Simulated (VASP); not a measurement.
# VRu (Pm-3m) in VASP: single point with PBE

Aim: the single point of VRu with PBE.

Everything below comes from runs of VASP 6.6.1. Logs are shortened: lines on timing, memory, paths and dates and some standing lists are left out, and cuts for length are marked.

## (1) The structure

It takes space group Pm-3m (No. 221, cubic). The conventional cell has a = 2.990 Å, b = 2.990 Å, c = 2.990 Å, α = 90.00°, β = 90.00°, γ = 90.00°. Around V (site symmetry m-3m) lie 8 Ru at 2.59 Å. Ru (site symmetry m-3m) is surrounded by 8 V at 2.59 Å.

## (2) Single point, PBE, collinear spin, typed start

The input, INCAR:

```
SYSTEM = VRu
  PREC = Accurate
  ENCUT = 520
  EDIFF = 1E-7
  ISMEAR = 0
  SIGMA = 0.1
  LREAL = .False.
  LASPH = .True.
  NELM = 150
  ALGO = Normal
  ISIF = 2
  LWAVE = .False.
  LCHARG = .False.
  ISPIN = 2
  MAGMOM = 2 0
  LORBIT = 11
  LMAXMIX = 4
  GGA = PE
  NBANDS = 24
```

The input, KPOINTS:

```
Automatic mesh
0
Gamma
  6 6 6
  0 0 0
```

The input, POSCAR:

```
VRu
1.0
    2.9900000000      0.0000000000      0.0000000000
    0.0000000000      2.9900000000      0.0000000000
    0.0000000000      0.0000000000      2.9900000000
V Ru
1 1
Direct
    0.5000000000      0.5000000000      0.5000000000
    0.0000000000      0.0000000000      0.0000000000
```

Potentials or basis: VASP PAW PBE potentials, release 64 (V_sv, Ru_pv).

The run is started by

```
$ cat potpaw_PBE.64/V_sv/POTCAR potpaw_PBE.64/Ru_pv/POTCAR > POTCAR
$ mpirun -np 1 vasp_std > vasp.out
```

OUTCAR:

```text
SYSTEM = VRu
   PREC = Accurate
   ENCUT = 520
   EDIFF = 1E-7
   ISMEAR = 0
   LREAL = .False.
   LASPH = .True.
   NELM = 150
   ISIF = 2
   ISPIN = 2
   LORBIT = 11
   GGA = PE

 ion  position               nearest neighbor table
   1  0.500  0.500  0.500-   2 2.59   2 2.59   2 2.59   2 2.59   2 2.59   2 2.59   2 2.59   2 2.59

   2  0.000  0.000  0.000-   1 2.59   1 2.59   1 2.59   1 2.59   1 2.59   1 2.59   1 2.59   1 2.59

  LATTYP: Found a simple cubic cell.
 ALAT       =     2.9900000000

  Lattice vectors:

 A1 = (   2.9900000000,   0.0000000000,   0.0000000000)
 A2 = (   0.0000000000,   2.9900000000,   0.0000000000)
 A3 = (   0.0000000000,   0.0000000000,   2.9900000000)

Analysis of symmetry for initial positions (statically):
=====================================================================
 Subroutine PRICEL returns:
 Original cell was already a primitive cell.

 Routine SETGRP: Setting up the symmetry group for a
 simple cubic supercell.

 Subroutine GETGRP returns: Found 48 space group operations
 (whereof 48 operations were pure point group operations)
 out of a pool of 48 trial point group operations.

The static configuration has the point symmetry O_h .

Analysis of symmetry for dynamics (positions and initial velocities):
=====================================================================
 Subroutine PRICEL returns:
 Original cell was already a primitive cell.

 Routine SETGRP: Setting up the symmetry group for a
 simple cubic supercell.

 Subroutine GETGRP returns: Found 48 space group operations
 (whereof 48 operations were pure point group operations)
 out of a pool of 48 trial point group operations.

The dynamic configuration has the point symmetry O_h .

Analysis of structural, dynamic, and magnetic symmetry:
=====================================================================
 Subroutine PRICEL returns:
 Original cell was already a primitive cell.

 Routine SETGRP: Setting up the symmetry group for a
 simple cubic supercell.

 Subroutine GETGRP returns: Found 48 space group operations
 (whereof 48 operations were pure point group operations)
 out of a pool of 48 trial point group operations.

The overall configuration has the point symmetry O_h .

 Subroutine INISYM returns: Found 48 space group operations
 (whereof 48 operations are pure point group operations),
 and found     1 'primitive' translations

----------------------------------------------------------------------------------------

                                     Primitive cell

  volume of cell :      26.7309

  direct lattice vectors                    reciprocal lattice vectors
     2.990000000  0.000000000  0.000000000     0.334448161  0.000000000  0.000000000
     0.000000000  2.990000000  0.000000000     0.000000000  0.334448161  0.000000000
     0.000000000  0.000000000  2.990000000     0.000000000  0.000000000  0.334448161

  length of vectors
     2.990000000  2.990000000  2.990000000     0.334448161  0.334448161  0.334448161

  position of ions in fractional coordinates (direct lattice)
     0.500000000  0.500000000  0.500000000
     0.000000000  0.000000000  0.000000000

  ion indices of the primitive-cell ions
   primitive index   ion index
                 1           1
                 2           2

----------------------------------------------------------------------------------------

 KPOINTS: Automatic mesh

Automatic generation of k-mesh.
 Grid dimensions read from file:
 generate k-points for:    6    6    6

 Generating k-lattice:

  Cartesian coordinates                     Fractional coordinates (reciprocal lattice)
     0.055741360  0.000000000  0.000000000     0.166666667  0.000000000  0.000000000
     0.000000000  0.055741360  0.000000000     0.000000000  0.166666667  0.000000000
     0.000000000  0.000000000  0.055741360     0.000000000  0.000000000  0.166666667

  Length of vectors
     0.055741360  0.055741360  0.055741360

  Shift w.r.t. Gamma in fractional coordinates (k-lattice)
     0.000000000  0.000000000  0.000000000

 Subroutine IBZKPT returns following result:
 ===========================================

 Found     20 irreducible k-points:

 Following reciprocal coordinates:
            Coordinates               Weight
  0.000000  0.000000  0.000000      1.000000
  0.166667  0.000000  0.000000      6.000000
  0.333333  0.000000  0.000000      6.000000
  0.500000  0.000000  0.000000      3.000000
  0.166667  0.166667  0.000000     12.000000
  0.333333  0.166667  0.000000     24.000000
[... 12 lines left out ...]
  0.500000  0.500000  0.333333      6.000000
  0.500000  0.500000  0.500000      1.000000
   k-points           NKPTS =     20   k-points in BZ     NKDIM =     20   number of bands    NBANDS=     24
   number of dos      NEDOS =    301   number of ions     NIONS =      2
   total plane-waves  NPLWV =  13824
   dimension x,y,z NGX =    24 NGY =   24 NGZ =   24
   dimension x,y,z NGXF=    48 NGYF=   48 NGZF=   48
   ions per type =               1   1
   NGX,Y,Z   is equivalent  to a cutoff of  13.34, 13.34, 13.34 a.u.
   NGXF,Y,Z  is equivalent  to a cutoff of  26.69, 26.69, 26.69 a.u.
 SYSTEM =  VRu
   PREC   = accura    normal or accurate (medium, high low for compatibility)
   ISTART =      0    job   : 0-new  1-cont  2-samecut
   ICHARG =      2    charge: 1-file 2-atom 10-const
   ISPIN  =      2    spin polarized calculation?
   LNONCOLLINEAR =      F non collinear calculations
   LSORBIT =      F    spin-orbit coupling
   LASPH  =      T    aspherical Exc in radial PAW
   ENCUT  =  520.0 eV  38.22 Ry    6.18 a.u.   5.56  5.56  5.56*2*pi/ulx,y,z
   NELM   =    150;   NELMIN=  2; NELMDL= -5     # of ELM steps
   EDIFF  = 0.1E-06   stopping-criterion for ELM
   LREAL  =      F    real-space projection
[... 7 lines left out ...]
   TEBEG  =    0.0;   TEEND  =   0.0 temperature during run
   PSTRESS=    0.0 pullay stress
   NELECT =      27.0000    total number of electrons
   NUPDOWN=      -1.0000    fix difference up-down
   EMIN   =  10.00;   EMAX   =-10.00  energy-range for DOS
   EFERMI =   0.00;   METHOD = LEGACY
   ISMEAR =     0;   SIGMA  =   0.10  broadening in eV -4-tet -1-fermi 0-gaus
   EFERMI_NEDOS =   21; number of points for ismear=-14 and -15
   IALGO  =     38    algorithm
   IMIX   =      4    mixing-type and parameters
     AMIX     =   0.40;   BMIX     =  1.00
     AMIX_MAG =   1.60;   BMIX_MAG =  1.00
  volume/ion in A,a.u.               =      13.37        90.19
  Fermi-wavevector in a.u.,A,eV,Ry     =   1.642574  3.104014 36.709182  2.698049
  Thomas-Fermi vector in A             =   2.732853
   LORBIT       =     11    0 simple, 1 ext, 2 COOP (PROOUT), +10 PAW based schemes
   GGA     = PE    functional components
   LHFCALC =     F    Hartree Fock is set to
   AEXX    =    0.0000 exact exchange contribution
   IVDW    =     0    specifies the selected vdW correction
   LEPSILON=     F    determine dielectric tensor
   LRPA    =     F    only Hartree local field effects (RPA)
 spin polarized calculation
 Gauss-broadening in eV      SIGMA  =   0.10
  energy-cutoff  :      520.00
  volume of cell :       26.73
 maximum number of plane-waves:       739
 NGX is ok and might be reduce to    24
   NGX = 11   NGY = 11   NGZ = 11

 number of electron      26.9999991 magnetization       0.2641527

 Free energy of the ion-electron system (eV)
  ---------------------------------------------------
  ext. energy  EPLUGINS =         0.00000000
  ---------------------------------------------------
  free energy    TOTEN  =       -18.68321777 eV

  energy without entropy =      -18.67010303  energy(sigma->0) =      -18.67666040

 E-fermi :  12.1679     XC(G=0): -13.5954

 val. band max:       12.1571664262   @ k =   0.3333   0.1667   0.1667
 cond. band min:      12.1690934249   @ k =   0.3333   0.3333   0.0000
 fundamental gap:      0.0119269987
 Fermi energy:        12.1679442553

 spin component 1

 k-point     1 :       0.0000    0.0000    0.0000
  band No.  band energies     occupation
      1     -52.8031      1.00000
      2     -31.1062      1.00000
      3     -31.1062      1.00000
      4     -31.1062      1.00000
      5     -26.5328      1.00000
      6     -26.5328      1.00000
[... 16 lines left out ...]
     23      29.9444      0.00000
     24      29.9444      0.00000

 k-point     2 :       0.1667    0.0000    0.0000
  band No.  band energies     occupation
      1     -52.7997      1.00000
      2     -31.1491      1.00000
      3     -31.0967      1.00000
      4     -31.0967      1.00000
      5     -26.5843      1.00000
      6     -26.5378      1.00000
[... 478 lines left out ...]
 k-point    20 :       0.5000    0.5000    0.5000
  band No.  band energies     occupation
      1     -52.7562      1.00000
      2     -31.2428      1.00000
      3     -31.2428      1.00000
      4     -31.2428      1.00000
      5     -26.7046      1.00000
      6     -26.7046      1.00000
[... 16 lines left out ...]
     23      22.7295      0.00000
     24      22.9873      0.00000
 Fermi energy:        12.1679442553

 spin component 2

 k-point     1 :       0.0000    0.0000    0.0000
  band No.  band energies     occupation
      1     -52.5419      1.00000
      2     -31.1176      1.00000
      3     -31.1176      1.00000
      4     -31.1176      1.00000
      5     -26.2754      1.00000
      6     -26.2754      1.00000
[... 16 lines left out ...]
     23      30.0210      0.00000
     24      30.0210      0.00000

 k-point     2 :       0.1667    0.0000    0.0000
  band No.  band energies     occupation
      1     -52.5385      1.00000
      2     -31.1608      1.00000
      3     -31.1085      1.00000
      4     -31.1085      1.00000
      5     -26.3271      1.00000
      6     -26.2801      1.00000
[... 478 lines left out ...]
 k-point    20 :       0.5000    0.5000    0.5000
  band No.  band energies     occupation
      1     -52.4945      1.00000
      2     -31.2556      1.00000
      3     -31.2556      1.00000
      4     -31.2556      1.00000
      5     -26.4474      1.00000
      6     -26.4474      1.00000
[... 16 lines left out ...]
     23      22.7415      0.00000
     24      23.0417      0.00000

------------------------ aborting loop because EDIFF is reached ----------------------------------------

  FORCE on cell =-STRESS in cart. coord.  units (eV):
  Direction    XX          YY          ZZ          XY          YZ          ZX
  --------------------------------------------------------------------------------------
  -------------------------------------------------------------------------------------
  Total        0.6368101      0.6368101      0.6368101      0.0000000      0.0000000      0.0000000
  in kB       38.1686667     38.1686667     38.1686667      0.0000000      0.0000000      0.0000000
  external PRESSURE =      38.1686667 kB  Pullay stress =       0.0000000 kB

 VOLUME and BASIS-vectors are now :
 -----------------------------------------------------------------------------
  energy-cutoff  :      520.00
  volume of cell :       26.73
      direct lattice vectors                 reciprocal lattice vectors
     2.990000000  0.000000000  0.000000000     0.334448161  0.000000000  0.000000000
     0.000000000  2.990000000  0.000000000     0.000000000  0.334448161  0.000000000
     0.000000000  0.000000000  2.990000000     0.000000000  0.000000000  0.334448161

 POSITION                                       TOTAL-FORCE (eV/Angst)
 -----------------------------------------------------------------------------------
      1.49500      1.49500      1.49500         0.000000      0.000000      0.000000
      0.00000      0.00000      0.00000         0.000000      0.000000      0.000000
 -----------------------------------------------------------------------------------
    total drift:                                0.000000      0.000000     -0.000000

  FREE ENERGIE OF THE ION-ELECTRON SYSTEM (eV)
  ---------------------------------------------------
  free  energy   TOTEN  =       -18.6832177679 eV

  energy  without entropy=      -18.6701030265  energy(sigma->0) =      -18.67666040

 total charge

# of ion       s       p       d       tot
------------------------------------------
    1        2.333   6.262   3.009  11.604
    2        0.413   6.304   6.007  12.724
--------------------------------------------------
tot          2.746  12.566   9.016  24.328

 magnetization (x)

# of ion       s       p       d       tot
------------------------------------------
    1        0.004   0.002   0.257   0.263
    2       -0.000   0.003  -0.021  -0.019
--------------------------------------------------
tot          0.004   0.005   0.236   0.244
```

It took 22 s on 1 thread of Intel Xeon Platinum 8488C (Sapphire Rapids), shared host; peak memory 0.16 GiB.

What came out:

- Free energy: -18.6832 eV
- Pressure: 3.8 GPa
- Band gap on the k mesh: none (metal or under the smearing width)
- Net moment: 0.26 μB per cell
- Site moments: V +0.26; Ru -0.02 μB
- Valence electrons inside the program's atomic spheres: V 11.60; Ru 12.72

Levels at points of the mesh, in eV from the Fermi level:
Spin up:
```csv
k point,band 10,band 11,band 12,band 13,band 14,band 15,band 16,band 17
"(0.00, 0.00, 0.00)",-5.79,-2.18,-2.18,-2.18,0.57,0.57,2.13,2.13
"(0.50, 0.00, 0.00)",-3.90,-2.33,-2.33,-1.93,-0.95,-0.51,-0.51,0.53
"(0.50, 0.50, 0.00)",-3.87,-3.87,0.15,0.24,0.79,0.79,0.80,1.45
"(0.50, 0.50, 0.50)",-4.30,-2.27,-2.27,-2.27,0.24,0.24,1.51,1.51
```
Spin down:
| k point | band 11 | band 12 | band 13 | band 14 | band 15 | band 16 |
| --- | --- | --- | --- | --- | --- | --- |
| (0.00, 0.00, 0.00) | -2.12 | -2.12 | -2.12 | 0.71 | 0.71 | 2.33 |
| (0.50, 0.00, 0.00) | -2.34 | -2.34 | -1.77 | -0.98 | -0.26 | -0.26 |
| (0.50, 0.50, 0.00) | -3.80 | 0.16 | 0.37 | 0.84 | 0.84 | 0.95 |
| (0.50, 0.50, 0.50) | -2.08 | -2.08 | -2.08 | 0.25 | 0.25 | 1.72 |
